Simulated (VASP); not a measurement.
Wanted: the native input for a VASP 6.6.1 run.

| Property | Result |
| --- | --- |
| Task | single point |
| Functional | PBEsol |
| Potentials or basis | VASP PAW PBE potentials, release 64 (Cd, Cu) |
| Cutoff | 520 eV |
| k mesh | 5 × 5 × 5 |
| Occupations | fermi-dirac, width 0.1 eV |
| Spin | no spin polarisation |
| Dipole correction | no |
| Further INCAR settings | ALGO = Fast; EDIFF = 1e-06; NBANDS = 30 |

The structure of CdCu3 lies in POSCAR:

```
CdCu3
1.0
    3.8257010000      0.0000000000      0.0000000000
    0.0000000000      3.8257010000      0.0000000000
    0.0000000000      0.0000000000      3.8257010000
Cd Cu
1 3
Direct
    0.0000000000      0.0000000000      0.0000000000
    0.0000000000      0.5000000000      0.5000000000
    0.5000000000      0.0000000000      0.5000000000
    0.5000000000      0.5000000000      0.0000000000
```

The cell comes from a database or a generator and needn't be the stable form of this composition.

These files were run (other wordings do the same):

INCAR

```
ALGO = Fast ; EDIFF = 1E-6
ENCUT = 520 ; GGA = PS
ISIF = 2 ; ISMEAR = -1
LASPH = T ; LCHARG = F
LREAL = F ; LWAVE = F
NBANDS = 30 ; NELM = 100
PREC = Accurate ; SIGMA = 0.1
```

KPOINTS

```
k-points
0
Gamma
  5 5 5
```

Potentials or basis: VASP PAW PBE potentials, release 64 (Cd, Cu).

Command:

```console
$ cat potpaw_PBE.64/Cd/POTCAR potpaw_PBE.64/Cu/POTCAR > POTCAR
$ mpirun -np 1 vasp_std > vasp.out
```

It gave:

| Item | Value |
| --- | --- |
| Pressure | -5.4 GPa |
| Band gap on the k mesh | none (metal or under the smearing width) |

Caveat: the PAW data sets were made with another functional, which shifts forces and pressure a little.

Run time: 21 s on 1 thread of Intel(R) Xeon(R) Platinum 8259CL CPU @ 2.50GHz (Skylake/Cascade Lake) (shared host), peak memory 0.16 GiB.
